**Q:** In the metal CoSn, cobalt atoms form kagome nets whose geometry gives Dirac crossings capped by flat bands. Flat bands near the Fermi level could favour magnetism or superconductivity, so their energies matter. What was measured?

**A:** "Orbital-selective Dirac fermions and extremely flat bands in frustrated kagome-lattice metal CoSn" (2020, doi:10.1038/s41467-020-17462-4) reports photoemission at 20 K from cleaved, flux-grown crystals. The energies are approximate, and two close Dirac points at K share one value. The second flat band is entangled with the Dirac-like bands at K, which makes its position there less certain. Tunnelling spectra also peak near −0.07 and −0.3 eV, which supports the flat-band positions.

**Q:** Which levels of theory did you choose?

**A:** I used VASP 6.6.1. LDA and PBE map the bands for under 20 CPU minutes each. r2SCAN tests whether a more elaborate semilocal functional moves the d levels, and PBE with spin-orbit coupling (80 CPU minutes) tests how far that coupling shifts the flat levels at K. None contains the dynamic correlation that narrows d bands. Energies below are relative to the Fermi level, except the last, which is a positive depth. Of the two computed Dirac doublets at K, the table gives the lower for LDA and PBE and the upper for r2SCAN; the upper lies at −1.00 eV in LDA and −1.03 eV in PBE.

| quantity | unit | measured | LDA at the PBEsol cell: value, miss | PBE at the PBEsol cell: value, miss | r2SCAN at the PBEsol cell: value, miss | PBE+SOC at the PBEsol cell: value, miss |
| --- | --- | --- | --- | --- | --- | --- |
| Dirac points at K | eV | ≈−0.6 | −1.08, −0.48 | −1.06, −0.46 | −1.08, −0.48 | – |
| Upper Dirac point at H | eV | ≈−0.42 | −0.62, −0.20 | −0.64, −0.22 | −0.72, −0.30 | – |
| Lower Dirac point at H | eV | ≈−0.68 | −0.80, −0.12 | −0.77, −0.091 | −0.74, −0.064 | – |
| Upper flat band at K | eV | ≈−0.07 | – | – | – | −0.18, −0.11 |
| Second flat band at K | eV | ≈−0.3 | – | – | – | −0.61, −0.31 |
| Second flat band (computed at M) | eV | ≈0.27 | 0.43, +0.16 | 0.43, +0.16 | 0.50, +0.23 | – |
| CPU time of the runs behind the values | min |  | 19 (Xeon 8259CL) | 18 (Xeon 8259CL) | 51 (Xeon 8259CL) | 80 (Xeon 8259CL) |

**Q:** How do I run this and read a level?

**A:** In the PBE input, the 9×9×9 mesh fixes the Fermi level and KPOINTS_OPT lists the band points. Spin polarization is left off, as suits a Pauli paramagnet. For the upper Dirac point at H, subtract the Fermi energy from the doublet at 9.7322 eV.

Input file:

```
=== INCAR ===
PREC = Accurate
ENCUT = 520
EDIFF = 1E-7
ISMEAR = 1
SIGMA = 0.1
LREAL = F
LASPH = T
NELM = 80
ALGO = Fast
ISIF = 2
LWAVE = F
LCHARG = F
LMAXMIX = 4
GGA = PE
NBANDS = 44
KPAR = 4
=== KPOINTS ===
Automatic mesh
0
Gamma
  9 9 9
=== KPOINTS_OPT ===
explicit points
168
Reciprocal
 0.0000000000  0.0000000000  0.0000000000 1
 0.0555555556  0.0000000000  0.0000000000 1
 0.1111111111  0.0000000000  0.0000000000 1
 0.1666666667  0.0000000000  0.0000000000 1
 0.2222222222  0.0000000000  0.0000000000 1
 0.2777777778  0.0000000000  0.0000000000 1
[...]
=== POSCAR ===
CoSn
1.0
    5.2206674353      0.0000000000      0.0000000000
   -2.6103337177      4.5212306237      0.0000000000
    0.0000000000      0.0000000000      4.1657546645
  Co              Sn
     3     3
Direct
     0.0000000000000000    0.5000000000000000    0.0000000000000000
     0.5000000000000000    0.5000000000000000    0.0000000000000000
     0.5000000000000000    0.0000000000000000    0.0000000000000000
     0.6666666699999979    0.3333333300000021    0.5000000000000000
     0.3333333300000021    0.6666666699999979    0.5000000000000000
     0.0000000000000000    0.0000000000000000    0.0000000000000000
=== PAW datasets ===
Co Sn_d (PBE set)
[the cell comes from an earlier relaxation]
```

Run as:

```
mpirun -np 4 vasp_std > vasp.out
```

What it prints ([...] marks what is left out):

```
--- OSZICAR ---
N       E                     dE             d eps       ncg     rms          rms(c)
[...]
RMM:  18    -0.331578180869E+02   -0.93757E-07   -0.11506E-06  6282   0.509E-03    0.166E-03
RMM:  19    -0.331578181052E+02   -0.18382E-07   -0.33974E-07  3788   0.328E-03
   1 F= -.33157818E+02 E0= -.33158399E+02  d E =0.174342E-02
--- OUTCAR ---
 Subroutine INISYM returns: Found 24 space group operations
 Found     60 irreducible k-points:
[...]
 Fermi energy:        10.3673308089
[...]
[levels in eV at the symmetry points, from vasprun.xml: bands up to no. 34 | those above; the bands overlap]
  Γ     9.9272   9.9272   9.9555   9.9555  |  10.9229  11.0569  11.8086
  A     9.4045   9.8350   9.8641   9.8641  |   9.9737   9.9737  10.2092
  H     9.5963   9.5963   9.7322   9.7322  |   9.8632  10.2539  11.6866
  K     9.3409   9.7609  10.1931  11.5217  |  11.7980  11.7980  12.2887
  L     9.3901   9.6575   9.8546   9.9139  |   9.9677  10.2523  10.8122
  M     9.7185   9.9399   9.9465  11.1333  |  11.4282  12.1508  12.2269
```

The run used 4.5 min of wall time (18 min of CPU time) on 4 MPI ranks of Intel Xeon Platinum 8259CL at 2.50GHz (Skylake/Cascade Lake), shared host; peak memory 0.47 GiB.

The r2SCAN run changes the functional and the algorithm. Its two doublets at H nearly merge.

The input, as changes against the previous one (- removed, + added):

```diff
-INCAR: ALGO = Fast
+INCAR: ALGO = Normal
-INCAR: GGA = PE
+INCAR: LMIXTAU = T
+INCAR: METAGGA = R2SCAN
```

Launched with:

```
mpirun -np 4 vasp_std > vasp.out
```

Output ([...] marks what is left out):

```
--- OSZICAR ---
N       E                     dE             d eps       ncg     rms          rms(c)
[...]
DAV:  22    -0.113643425220E+03    0.14148E-05   -0.62725E-09  2808   0.699E-04    0.474E-05
DAV:  23    -0.113643425309E+03   -0.88607E-07   -0.27288E-09  2780   0.418E-04
   1 F= -.11364343E+03 E0= -.11364344E+03  d E =0.438873E-04
--- OUTCAR ---
 Subroutine INISYM returns: Found 24 space group operations
 Found     60 irreducible k-points:
[...]
 Fermi energy:        10.2930334850
[...]
[levels in eV at the symmetry points, from vasprun.xml: bands up to no. 34 | those above; the bands overlap]
  Γ     9.7512   9.7513   9.8192   9.8192  |  10.9715  11.0500  11.8344
  A     9.3472   9.6598   9.7235   9.7235  |   9.7909   9.7909  10.2589
  H     9.5490   9.5490   9.5694   9.5694  |   9.6936  10.0804  11.6990
  K     9.2099   9.6225  10.0201  11.5768  |  11.8461  11.8461  12.2199
  L     9.3327   9.4985   9.7029   9.7419  |   9.8451  10.0955  10.7937
  M     9.5472   9.7963   9.8210  11.1412  |  11.3258  12.1677  12.2503
```

Time: 13 min of wall time (51 min of CPU time) on 4 MPI ranks of Intel Xeon Platinum 8259CL at 2.50GHz (Skylake/Cascade Lake), shared host; peak memory 0.49 GiB.

**Q:** The lower Dirac point at H looks like the best hit.

**A:** I distrust it, because the levels were paired by order alone. In the experiment one crossing rises from K to H and the other sinks; the paper's calculation assigns the sinking one to dxz/dyz orbitals. Both computed levels at H lie well above the computed points at K, so neither fits the sinking cone. Its partner may be a deeper doublet. The next one down lies at −1.47 eV in PBE, which would be a miss of about 0.8 eV, but the paper's calculation also places a dz² set of kagome bands deeper down near the plane of H, so that level need not be the sinking cone. The small miss in that row should not be counted as agreement.

The upper pairing is uncertain too: if PBE's −0.77 eV level is the rising cone, the miss there is 0.35 eV, not 0.22. Orbital projections of my levels, such as the paper shows for its own calculated bands, would decide. Five other levels could not be followed between functionals and were left out.

**Q:** Why is everything else too deep?

**A:** The choice among these functionals is not the reason: LDA and PBE nearly agree, and r2SCAN lowers the upper Dirac doublet at K by about 0.06 eV against PBE and puts the flat band at M deeper still, at 0.50 eV. Nor is spin-orbit coupling. PBE's flat levels at K barely move when it is added, and the paper's PBE gaps at the Dirac cones, at most about 96.5 meV, imply shifts near 0.05 eV.

The cell contributes with the right sign, since compression widens d bands. The PBEsol axes, 5.221 and 4.166 Å, are 1.0 and 2.3 % shorter than the experimental 5.275 and 4.263 Å used in the paper's calculations. Yet the paper's PBE, at that experimental cell, still separates Dirac points and flat bands 1.6 times too widely. Mine does so by 1.5 to 1.7, depending on the flat band, so the cell is hardly the main cause.

The smearing of 0.1 eV is as large as the upper flat band's miss, but it hardly moves the Fermi level. My PBE density-of-states run, with a 14×14×14 mesh and the tetrahedron method at fixed charge density, puts it only 0.013 eV higher, which would make the levels slightly deeper. Nor could any rigid shift cure misses at K of 0.11, 0.31 and 0.46 eV together. Limited kz resolution could blur K with H, where the paper sees both flat bands at the same energies as at K. PBE's upper flat level lies at −0.11 eV at H, only 0.04 eV too deep, but its second flat level is still at −0.50 eV there.

**Q:** Is it correlation, then?

**A:** Largely, I think. The authors narrow their DFT bands by about 1.5 and read this as intermediate correlation. Their DFT+DMFT produces that narrowing, though its dxz/dyz bands sit about 0.1 eV too high. Dividing my PBE values by 1.5 gives 0.29 eV at M, close to the 0.27 eV read along the line Γ–M, but −0.71 eV for the Dirac points at K, still too deep. The paper's in-plane flat bandwidth needs almost no narrowing, so one factor cannot serve all orbitals.

At K, the calculations reproduce the kagome order, two flat bands above the Dirac points, but stretch its energy scale. That fits electrons slowed by correlation without losing the pattern imposed by the lattice, though none of my runs tests correlation directly.

1 further measured value of the paper is in no table here: no computed quantity was matched to it for the same kind, units and conditions.
